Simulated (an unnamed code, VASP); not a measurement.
# CaS (Oldhamite): VASP beside the unnamed code

Aim: how closely do two programs agree when they are given the same cell, functional and k mesh?

Method: plane waves, with VASP 6.6.1 beside it; single point at PBE and dielectric response at PBE, in the unnamed code.

The database entry behind the starting cell differs from later determinations by our own check (0.1 to 0.3 % short, probably kX units), so it need not match the best structure at ambient conditions.

### 1. The starting structure

Symmetry: Fm-3m, No. 225, cubic system. Conventional cell: a = 5.686 Å, b = 5.686 Å, c = 5.686 Å, α = 90.00°, β = 90.00°, γ = 90.00°. Nearest to Ca lie 6 S at 2.84 Å. S has 6 Ca at 2.84 Å nearest. Farther neighbours and most contacts between anions are not listed.

Coordinates:

```cif
data_structure
_symmetry_space_group_name_H-M 'P 1'
_symmetry_Int_Tables_number 1
_cell_length_a 4.0206
_cell_length_b 4.0206
_cell_length_c 4.0206
_cell_angle_alpha 60.000
_cell_angle_beta 60.000
_cell_angle_gamma 60.000
_cell_volume 45.96
loop_
_atom_site_label
_atom_site_type_symbol
_atom_site_fract_x
_atom_site_fract_y
_atom_site_fract_z
_atom_site_occupancy
Ca1 Ca 0.00000 0.00000 0.00000 1
S2 S 0.50000 0.50000 0.50000 1
```

### 2. The unnamed code: single point, PBE

The unnamed code runs on its default PAW (the set named soft_2) files.

A single point gives forces, pressure and levels at one fixed geometry, so differences don't come from the geometry; what else differs is listed under the comparison.

The input, input.yaml:

```yaml
crystal:
  lattice:
    - [0.0, 2.843, 2.843]
    - [2.843, 0.0, 2.843]
    - [2.843, 2.843, 0.0]
  atoms:
    - { symbol: Ca, position: [0.0, 0.0, 0.0] }
    - { symbol: S, position: [0.5, 0.5, 0.5] }
hamiltonian:
  xc: pbe
  pseudopotentials: { kind: paw }
kpoints:
  mp_grid: { grid: [7, 7, 7] }
scf:
  occupations: { method: gaussian, width: 0.05 }
  n_extra_bands: 4
output:
  forces: true
  stress: true
  eigenvalues: true
```

Run with:

```sh
dft run input.yaml --threads 2 --pin off --max-ram 4608MiB --backend cpu --events-out ev --progress --plain --runs-dir out
```

Numbers of over 12 decimals in the logs are rounded to 6 here.

Output:

```text
scf.n_extra_bands = 4 over 8 filled bands (N_el = 16.0): the run solves 12 bands
Engine: dft, x86_64-unknown-linux-gnu
Pseudopotentials: kind: paw
Pseudopotential: Ca, paw, valence charge 10, recommended cutoff 420 eV (normal), Ca.paw
Pseudopotential: S, paw, valence charge 6, recommended cutoff 420 eV (normal), S.paw
Functional definition: PBE
  parameter kappa = 0.804
  parameter beta = 0.066725
  exchange = pbe_x(kappa = kappa, mu = beta*pi^2/3)
  correlation = pbe_c(beta = beta)
Crystal: 2 atoms, lattice volume = 45.958 Å³
Basis set: ecut = 420 eV, 893 PW (Γ), exchange–correlation on 54×54×54 points (8 copies of the dense FFT grid, shifted against one another)
Bands: 12, of which v1, the nominal top of the filled ones, is band 8 counted from 1 (7 counted from 0)
Symmetry: 48 space group operations
Space group: Fm-3m (ITA 225), of the structure as read, at distance tolerance 3.6e-5 Å
k-points: 20 of 343
Non-local potential: Ca, projectors of the file, l = 0: 3, l = 1: 2, l = 2: 2
Non-local potential: S, projectors of the file, l = 0: 2, l = 1: 2, l = 2: 2
PAW form: soft (Blöchl's): semilocal exchange-correlation on the pseudo side does not see the compensation charge
PAW one-centre angular grid: Ca, 110 points (default); XC on 64 Gauss nodes
PAW one-centre angular grid: S, 110 points (default); XC on 64 Gauss nodes
Initial density: superposition of atomic densities (neutral atoms: chi_scale 0, normalization atom), corrected by the library's trained network
Initial wavefunctions: pseudopotential atomic-orbital guess
Functional: x = pbe(κ = 0.804, μ = 0.219515), c = pbe(β = 0.066725)
SCF iter   1: F=—  HF=-2723.260550 eV  |F-HF|=—  |Δ(HF+E_count)|=         —  Δρ=3.56e-4  dr2=3.37e-5  ethr=1.77e-3  ⟨swp⟩=6.8  Hψ=1651  notcnv=0
preconditioner: auto → none  [insulator: Δε(μ)=2.413 eV  Ē_g=16.329 eV  σ=0.050 eV  W_gap=1.00  n_scr=14 (ndim 8)  ℏωp=20.5 eV  f_vac=0.000  D(μ)=0.00/eV (n_scr^D=0)  ε∞_Penn≈2.6]
SCF iter   2: F=—  HF=-2723.260428 eV  |F-HF|=—  |Δ(HF+E_count)|=   1.22e-4  Δρ=3.26e-4  dr2=7.97e-5  ethr=2.11e-7  ⟨swp⟩=3.0  Hψ=622  notcnv=0
SCF iter   3: F=—  HF=-2723.260420 eV  |F-HF|=—  |Δ(HF+E_count)|=   7.75e-6  Δρ=1.03e-4  dr2=2.93e-6  ethr=2.11e-7  ⟨swp⟩=2.7  Hψ=383  notcnv=0
SCF iter   4: F=—  HF=-2723.260435 eV  |F-HF|=—  |Δ(HF+E_count)|=   1.50e-5  Δρ=4.91e-5  dr2=1.27e-6  ethr=1.83e-8  ⟨swp⟩=2.0  Hψ=383  notcnv=0
SCF iter   5: F=—  HF=-2723.260436 eV  |F-HF|=—  |Δ(HF+E_count)|=   9.37e-7  Δρ=2.09e-5  dr2=3.02e-7  ethr=7.96e-9  ⟨swp⟩=2.2  Hψ=329  notcnv=0
SCF iter   6: F=-2723.260436 eV  HF=-2723.260436 eV  |F-HF|=3.60e-8  |Δ(HF+E_count)|=   3.57e-9  Δρ=7.60e-6  dr2=4.40e-8  ethr=6.25e-10  ⟨swp⟩=4.0  Hψ=719  notcnv=0
SCF 1 converged in 6 iterations: F = -2723.260436 eV  dr2 = 4.40e-8
  greatest PAW one-centre occupation: 0.995 electrons in one spin orbital (limit 2), on the Ca atom at site 0 (counted from 0), in its partial waves of l = 0
SCF converged after 6 iterations
Free energy (F): -2723.260436 eV
Harris-Foulkes:  -2723.260436 eV  (|F-HF|=3.60e-8)
Internal energy: -2723.260436 eV  (E = F + TS)
E sigma→0 (E₀):  -2723.260436 eV
Fermi energy:    7.226630 eV
--- Per-component energies (eV) ---
  E_band       = -133.792104
  E_kinetic    = 386.705556
  E_local      = -821.692341  (includes V_loc(G=0)·N_el)
  E_nonlocal   = 91.688788
  E_hartree    = 269.948406
  E_xc         = -236.100026
  E_vxc        = -260.926919  (∫ρ·V_xc dr)
  E_paw        = -1458.676724  (= ΣΔE_a)
  E_vpaw       = -69.465996  (= ΣTr[D̂ρ^β])
  E_aug_tail   = -0.000004  (compensation charges beyond the density's cutoff)
  E_ewald      = -955.134092
  E_smearing   = -0.000000  (= −TS)
  E_closure    = -0.000000  (closes the sum)
  Σ components = -2723.260436   (vs F -2723.260436, Δ=0.00e0)
--- Forces (eV/Å), atoms counted from 1 ---
  atom   1  Ca    -0.00000000     0.00000000    -0.00000000
  atom   2  S      0.00000000     0.00000000     0.00000000
  max |Σ_I F_I| component: 4.08e-30 eV/Å
--- Stress (GPa, compression-positive) ---
        0.796925      -0.000000       0.000000
        0.000000       0.796925       0.000000
        0.000000      -0.000000       0.796925
  P = ⅓ Tr σ = 0.7969 GPa (7.969 kbar)
--- Band table (eV; the first three rows and the last of 20) ---
  k-point 0: bands = [... 4 lower, -5.3173, 6.0180, 6.0180, 6.0180, 10.1815, 10.1815, 10.1815, 10.2022]
  k-point 1: bands = [... 4 lower, -5.1774, 5.1957, 5.7329, 5.7329, 10.1850, 10.4752, 10.4752, 11.1619]
  k-point 2: bands = [... 4 lower, -4.8424, 3.8821, 5.2271, 5.2271, 10.3966, 11.2044, 11.2044, 12.5425]
  k-point 19: bands = [... 4 lower, -4.5685, 4.0559, 4.1334, 4.7290, 10.4251, 11.3768, 12.2120, 12.5517]
```

Run time: 0.36 s. Hardware: 2 threads of AMD EPYC 9R14 (Zen 4), shared host; peak memory 0.34 GiB.

Reading the cycles: dr2 is the Hartree energy of the density residual (eV), the measure of convergence; HF is the Harris–Foulkes estimate of the energy, which meets the free energy F at convergence.

The run ends at a pressure of 0.80 GPa.

### 3. VASP: single point, PBE

The same cell, functional, mesh and smearing now go to VASP, with its own data sets and cutoff.

Lines of VASP's logs that name or quote its potential files are left out.

The input, INCAR:

```
SYSTEM = CaS
PREC = Accurate
ENCUT = 400
EDIFF = 1E-07
NELM = 100
ISMEAR = 0
SIGMA = 0.05
LREAL = .FALSE.
ALGO = Normal
GGA = PE
NBANDS = 14
LORBIT = 11
LWAVE = .FALSE.
LCHARG = .FALSE.
KPAR = 4
```

The input, POSCAR:

```
CaS
1.0
    0.0000000000      2.8430000000      2.8430000000
    2.8430000000      0.0000000000      2.8430000000
    2.8430000000      2.8430000000      0.0000000000
Ca S
1 1
Direct
    0.0000000000      0.0000000000      0.0000000000
    0.5000000000      0.5000000000      0.5000000000
```

The input, KPOINTS:

```
Automatic mesh
0
Gamma
7 7 7
0 0 0
```

The projector-augmented-wave data sets are Ca_sv and S (PBE family, release 64).

Run with:

```sh
mpirun -np 4 vasp_std
```

Output:

```text
[banner, memory and clock lines left out]
running    4 mpi-ranks, on    1 nodes
 distrk:  each k-point on    1 cores,    4 groups
 distr:  one band on    1 cores,    1 groups

 POSCAR found type information on POSCAR CaS
 POSCAR found :  2 types and       2 ions
 LDA part: xc-table for (Slater+PW92), standard interpolation
 POSCAR, INCAR and KPOINTS ok, starting setup
 FFT: planning ... GRIDC
 FFT: planning ... GRID_SOFT
 FFT: planning ... GRID
 WAVECAR not read
 entering main loop
       N       E                     dE             d eps       ncg     rms          rms(c)
DAV:   1     0.927931500538E+02    0.92793E+02   -0.67211E+03   560   0.887E+02
DAV:   2    -0.633449153824E+01   -0.99128E+02   -0.94694E+02   698   0.236E+02
DAV:   3    -0.103981875635E+02   -0.40637E+01   -0.40222E+01   744   0.471E+01
DAV:   4    -0.106156372968E+02   -0.21745E+00   -0.21735E+00   800   0.936E+00
DAV:   5    -0.106179713857E+02   -0.23341E-02   -0.23340E-02   724   0.112E+00    0.506E+00
DAV:   6    -0.103631213698E+02    0.25485E+00   -0.47551E-01   656   0.346E+00    0.341E+00
DAV:   7    -0.103556531322E+02    0.74682E-02   -0.11582E-01   742   0.210E+00    0.179E+00
DAV:   8    -0.103621650822E+02   -0.65120E-02   -0.19044E-02   620   0.119E+00    0.233E-01
DAV:   9    -0.103619048219E+02    0.26026E-03   -0.11567E-03   730   0.315E-01    0.828E-02
DAV:  10    -0.103621499002E+02   -0.24508E-03   -0.32356E-04   734   0.134E-01    0.263E-02
DAV:  11    -0.103621901519E+02   -0.40252E-04   -0.83433E-05   620   0.809E-02    0.225E-02
DAV:  12    -0.103621897365E+02    0.41539E-06   -0.39359E-06   770   0.137E-02    0.733E-03
DAV:  13    -0.103621895489E+02    0.18756E-06   -0.69245E-07   686   0.593E-03    0.853E-04
DAV:  14    -0.103621894667E+02    0.82230E-07   -0.18829E-08   334   0.126E-03
   1 F= -.10362189E+02 E0= -.10362189E+02  d E =-.146440E-12
```

Parts of OUTCAR (step 3):

```text
ion  position               nearest neighbor table
   1  0.000  0.000  0.000-   2 2.84   2 2.84   2 2.84   2 2.84   2 2.84   2 2.84
   2  0.500  0.500  0.500-   1 2.84   1 2.84   1 2.84   1 2.84   1 2.84   1 2.84

  LATTYP: Found a face centered cubic cell.
 ALAT       =     5.6860000000

 Subroutine GETGRP returns: Found 48 space group operations
 (whereof 48 operations were pure point group operations)

The static configuration has the point symmetry O_h .

 Found     20 irreducible k-points:

   k-points           NKPTS =     20   k-points in BZ     NKDIM =     20   number of bands    NBANDS=     14

   dimension x,y,z NGX =    28 NGY =   28 NGZ =   28
   dimension x,y,z NGXF=    56 NGYF=   56 NGZF=   56

   ENCUT  =  400.0 eV  29.40 Ry    5.42 a.u.   6.56  6.56  6.56*2*pi/ulx,y,z

   NELECT =      16.0000    total number of electrons

 k-points in reciprocal lattice and weights: Automatic mesh
   0.00000000  0.00000000  0.00000000       0.003
   0.14285714  0.00000000  0.00000000       0.023
   0.28571429  0.00000000  0.00000000       0.023
   0.42857143  0.00000000  0.00000000       0.023
   0.14285714  0.14285714  0.00000000       0.017
   0.28571429  0.14285714  0.00000000       0.070
   0.42857143  0.14285714  0.00000000       0.070
  -0.42857143  0.14285714  0.00000000       0.070
  -0.28571429  0.14285714  0.00000000       0.070
[...]
-0.42857143  0.42857143  0.14285714       0.070
  -0.28571429  0.42857143  0.14285714       0.070

 average (electrostatic) potential at core
       1 -45.2735       2 -86.7574

 E-fermi :   2.9933

 k-point     1 :       0.0000    0.0000    0.0000
  band No.  band energies     occupation
    ...
      4     -17.3995      2.00000
      5      -8.5793      2.00000
      6       2.7628      2.00000
      7       2.7628      2.00000
      8       2.7628      2.00000
      9       6.9258      0.00000
     10       6.9258      0.00000
     11       6.9258      0.00000
     12       6.9387      0.00000
     13       7.5253      0.00000
    ...

 k-point     2 :       0.1429    0.0000    0.0000
  band No.  band energies     occupation
    ...
      4     -17.4020      2.00000
      5      -8.4385      2.00000
      6       1.9385      2.00000
      7       2.4761      2.00000
      8       2.4761      2.00000
      9       6.9286      0.00000
     10       7.2206      0.00000
     11       7.2206      0.00000
     12       7.9003      0.00000
     13       8.0553      0.00000
    ...

 k-point     3 :       0.2857    0.0000    0.0000
  band No.  band energies     occupation
    ...
      4     -17.4077      2.00000
      5      -8.1017      2.00000
      6       0.6226      2.00000
      7       1.9678      2.00000
      8       1.9678      2.00000
      9       7.1419      0.00000
     10       7.9521      0.00000
     11       7.9521      0.00000
     12       9.2993      0.00000
     13       9.2993      0.00000
    ...

  Total        0.2777127      0.2777127      0.2777127     -0.0000000      0.0000000      0.0000000
  in kB        9.6815705      9.6815705      9.6815705     -0.0000000      0.0000000      0.0000000
  external PRESSURE =       9.6815705 kB  Pullay stress =       0.0000000 kB

  energy-cutoff  :      400.00
  volume of cell :       45.96
      direct lattice vectors                 reciprocal lattice vectors
     0.000000000  2.843000000  2.843000000    -0.175870559  0.175870559  0.175870559
     2.843000000  0.000000000  2.843000000     0.175870559 -0.175870559  0.175870559
     2.843000000  2.843000000  0.000000000     0.175870559  0.175870559 -0.175870559

 POSITION                                       TOTAL-FORCE (eV/Angst)
 -----------------------------------------------------------------------------------
      0.00000      0.00000      0.00000        -0.000000     -0.000000     -0.000000
      2.84300      2.84300      2.84300         0.000000      0.000000      0.000000
 -----------------------------------------------------------------------------------
    total drift:                                0.000000      0.000000      0.000000

  FREE ENERGIE OF THE ION-ELECTRON SYSTEM (eV)
  ---------------------------------------------------
  free  energy   TOTEN  =       -10.3621894667 eV

  energy  without entropy=      -10.3621894667  energy(sigma->0) =      -10.36218947

 total charge
# of ion       s       p       d       tot
------------------------------------------
    1        2.032   5.858   0.244   8.133
    2        1.314   2.476   0.000   3.790
--------------------------------------------------
tot          3.346   8.334   0.244  11.924

[... 3 further parts left out ...]
```

The run ends at a pressure of 0.97 GPa.

### 4. Differences

Known differences besides the PAW data sets themselves: the cutoff is 420 eV in the unnamed code and 400 eV in VASP; VASP leaves aspherical gradient terms in its spheres out (LASPH is not set), the unnamed code keeps them. Total energies have different zeros and are not compared.

Compared:

```tsv
quantity	unnamed code	VASP	difference
pressure (GPa)	0.80	0.97	-0.17
gap on the k mesh (eV)	2.418	2.412	+0.006
```

### 5. The unnamed code: dielectric response, PBE

The response to a field tests empty states and converges slowly with the mesh.

input.yaml, the sections that differ from step 2:

```yaml
kpoints:
  mp_grid: { grid: [11, 11, 11] }
scf:
  occupations: { method: fixed }
dielectric:
  method: response
# crystal, hamiltonian: as in step 2
# output: removed
```

Run with:

```sh
dft run input.yaml --threads 2 --pin off --max-ram 4608MiB --backend cpu --events-out ev --progress --plain --runs-dir out
```

Output:

```text
[...]
Crystal: 2 atoms, lattice volume = 45.958 Å³
Basis set: ecut = 420 eV, 893 PW (Γ), exchange–correlation on 54×54×54 points (8 copies of the dense FFT grid, shifted against one another)
Bands: 12, of which v1, the nominal top of the filled ones, is band 8 counted from 1 (7 counted from 0)
[... 1 set-up line as in the run before ...]
k-points: 126 of 1331 (irreducible under 8 space group operations, time reversal used)
[...]
Born effective charges Z* (e; rows j = field, columns β = displacement):
    site 0:
         2.36191    0.00000   -0.00000
        -0.00000    2.36191   -0.00000
         0.00000    0.00000    2.36191
    site 1:
        -2.36191   -0.00000    0.00000
         0.00000   -2.36191    0.00000
         0.00000   -0.00000   -2.36191
  Z* charge neutrality: 7.025e-6 e pre-enforcement
  k-mesh period / interband length: 44.2 Å / 2.00 Å = 22.13 at k = (0.0000, 0.0000, 0.0000), direct gap 4.163 eV — 14 or more, which is no proof of convergence
[key lines of the parts left out:]
SCF converged after 8 iterations
Free energy (F): -2723.260570 eV
Fermi energy:    6.017944 eV
```

It took 5.7 s on 2 threads; peak memory 0.53 GiB.

### 6. VASP: dielectric response, PBE

The same cell, functional and mesh now go to VASP, with its own data sets and cutoff.

The input, INCAR:

```
SYSTEM = CaS
PREC = Accurate
ENCUT = 400
EDIFF = 1E-08
NELM = 100
ISMEAR = 0
SIGMA = 0.01
LREAL = .FALSE.
ALGO = Normal
GGA = PE
NBANDS = 14
LWAVE = .FALSE.
LCHARG = .FALSE.
KPAR = 4
LEPSILON = .TRUE.
```

POSCAR is that of step 3.

The input, KPOINTS:

```
Automatic mesh
0
Gamma
11 11 11
0 0 0
```

Run with:

```sh
mpirun -np 4 vasp_std
```

Output:

```text
[... set-up lines as in an earlier step ...]
 entering main loop
       N       E                     dE             d eps       ncg     rms          rms(c)
DAV:   1     0.980428074161E+02    0.98043E+02   -0.66934E+03  1568   0.880E+02
DAV:   2    -0.624913134675E+01   -0.10429E+03   -0.99203E+02  1898   0.240E+02
DAV:   3    -0.104035461617E+02   -0.41544E+01   -0.41211E+01  2124   0.469E+01
DAV:   4    -0.106162452902E+02   -0.21270E+00   -0.21258E+00  2272   0.921E+00
[...]
DAV:  14    -0.103622973621E+02    0.60851E-07   -0.16027E-08  1806   0.114E-03    0.128E-03
DAV:  15    -0.103622974136E+02   -0.51478E-07   -0.72403E-09  1018   0.684E-04    0.901E-05
DAV:  16    -0.103622974138E+02   -0.21555E-09   -0.10257E-09   832   0.249E-04
   1 F= -.10362297E+02 E0= -.10362297E+02  d E =-.166238-130
 Linear response reoptimize wavefunctions to high precision
DAV:   1    -0.103622974128E+02    0.97293E-09   -0.18557E-10   976   0.905E-05
DAV:   2    -0.103622974127E+02    0.79353E-10   -0.73525E-11   820   0.449E-05
 Linear response G [H, r] |phi>, progress :
  Direction:   1
[...]
RMM:  16    -0.568882353411E+00    0.14864E-06   -0.69612E-07  6069   0.815E-05    0.153E-05
RMM:  17    -0.568882453417E+00   -0.10001E-06   -0.29455E-07  4770   0.543E-05    0.343E-06
 change of polarisation eV/A/(eV/A) component  2 :     0.146     1.021     0.002
 dielectric tensor                  component  2 :     0.574     5.021     0.009
 Linear response to external field, progress :
  Direction:   3
       N       E                     dE             d eps       ncg     rms          rms(c)
RMM:   1    -0.539790980890E+00   -0.53979E+00   -0.19329E+00  7994   0.492E+00
RMM:   2    -0.565232464709E+00   -0.25441E-01   -0.84057E-02  6789   0.115E+00    0.151E+00
RMM:   3    -0.523164058580E+00    0.42068E-01   -0.10466E-01  7021   0.151E+00    0.761E-01
RMM:   4    -0.543891382235E+00   -0.20727E-01   -0.53042E-02  7551   0.112E+00    0.252E-01
[...]
RMM:  15    -0.568882542905E+00   -0.32767E-06   -0.15466E-06  7893   0.171E-04    0.258E-05
RMM:  16    -0.568882362078E+00    0.18083E-06   -0.67266E-07  6212   0.846E-05    0.149E-05
RMM:  17    -0.568882448639E+00   -0.86561E-07   -0.28543E-07  4802   0.546E-05    0.342E-06
 change of polarisation eV/A/(eV/A) component  3 :     0.026     0.122     1.021
 dielectric tensor                  component  3 :     0.102     0.481     5.021
 Born effective charges drift removed
```

OUTCAR, selected parts (step 6):

```text
  Total        0.2772975      0.2772975      0.2772975      0.0000000      0.0000000      0.0000000
  in kB        9.6670953      9.6670953      9.6670953      0.0000000      0.0000000      0.0000000
  external PRESSURE =       9.6670953 kB  Pullay stress =       0.0000000 kB

 POSITION                                       TOTAL-FORCE (eV/Angst)
 -----------------------------------------------------------------------------------
      0.00000      0.00000      0.00000         0.000000      0.000000     -0.000000
      2.84300      2.84300      2.84300         0.000000      0.000000      0.000000
 -----------------------------------------------------------------------------------
    total drift:                                0.000000      0.000000      0.000000

 MACROSCOPIC STATIC DIELECTRIC TENSOR (including local field effects in DFT)
 ------------------------------------------------------
           5.021053    -0.000000    -0.000000
          -0.000000     5.021053     0.000000
           0.000000     0.000000     5.021053
 ------------------------------------------------------

[... 1 part as in an earlier step ...]

[... 1 further part left out ...]
```

### 7. Differences

What differs besides the data sets and the points named for the pairs above, as far as they apply: VASP's response is taken on the typed mesh, the unnamed code refines its own for the field response alone. Total energies have different zeros and are not compared.

The two programs side by side:

```tsv
quantity	unnamed code	VASP	difference
ε∞ xx	5.02	5.02	-0.10 %
ε∞ yy	5.02	5.02	-0.10 %
ε∞ zz	5.02	5.02	-0.10 %
Born charge of Ca1 (mean of the diagonal) (e)	2.36	2.36	0.00
Born charge of S2 (mean of the diagonal) (e)	-2.36	-2.36	0.00
```

### 8. What came out

| Property | Result |
| --- | --- |
| difference in gap on the k mesh (single point, PBE) | 0.0061 eV |
| difference in ε∞ xx (dielectric response, PBE) | -0.10 % |

The difference in gap on the k mesh is 0.0061 eV (single point, PBE), within the 0.08 eV picked in this series as the mark of a large difference. How closely two codes agree says nothing of how well the functional describes the real material.

[Lines on the potential files, build, host, timing and source positions are cut from VASP's logs without a mark.]

[Logs are printed without paths, hosts, clocks, repeated set-up lines and the standing remarks that a program may print on its own settings, such as how far it seeks lower states.]

[Hosts, paths, dates, database ids (printed as entryN), source tags and the programs' standing remarks are cut or masked in the printed files.]
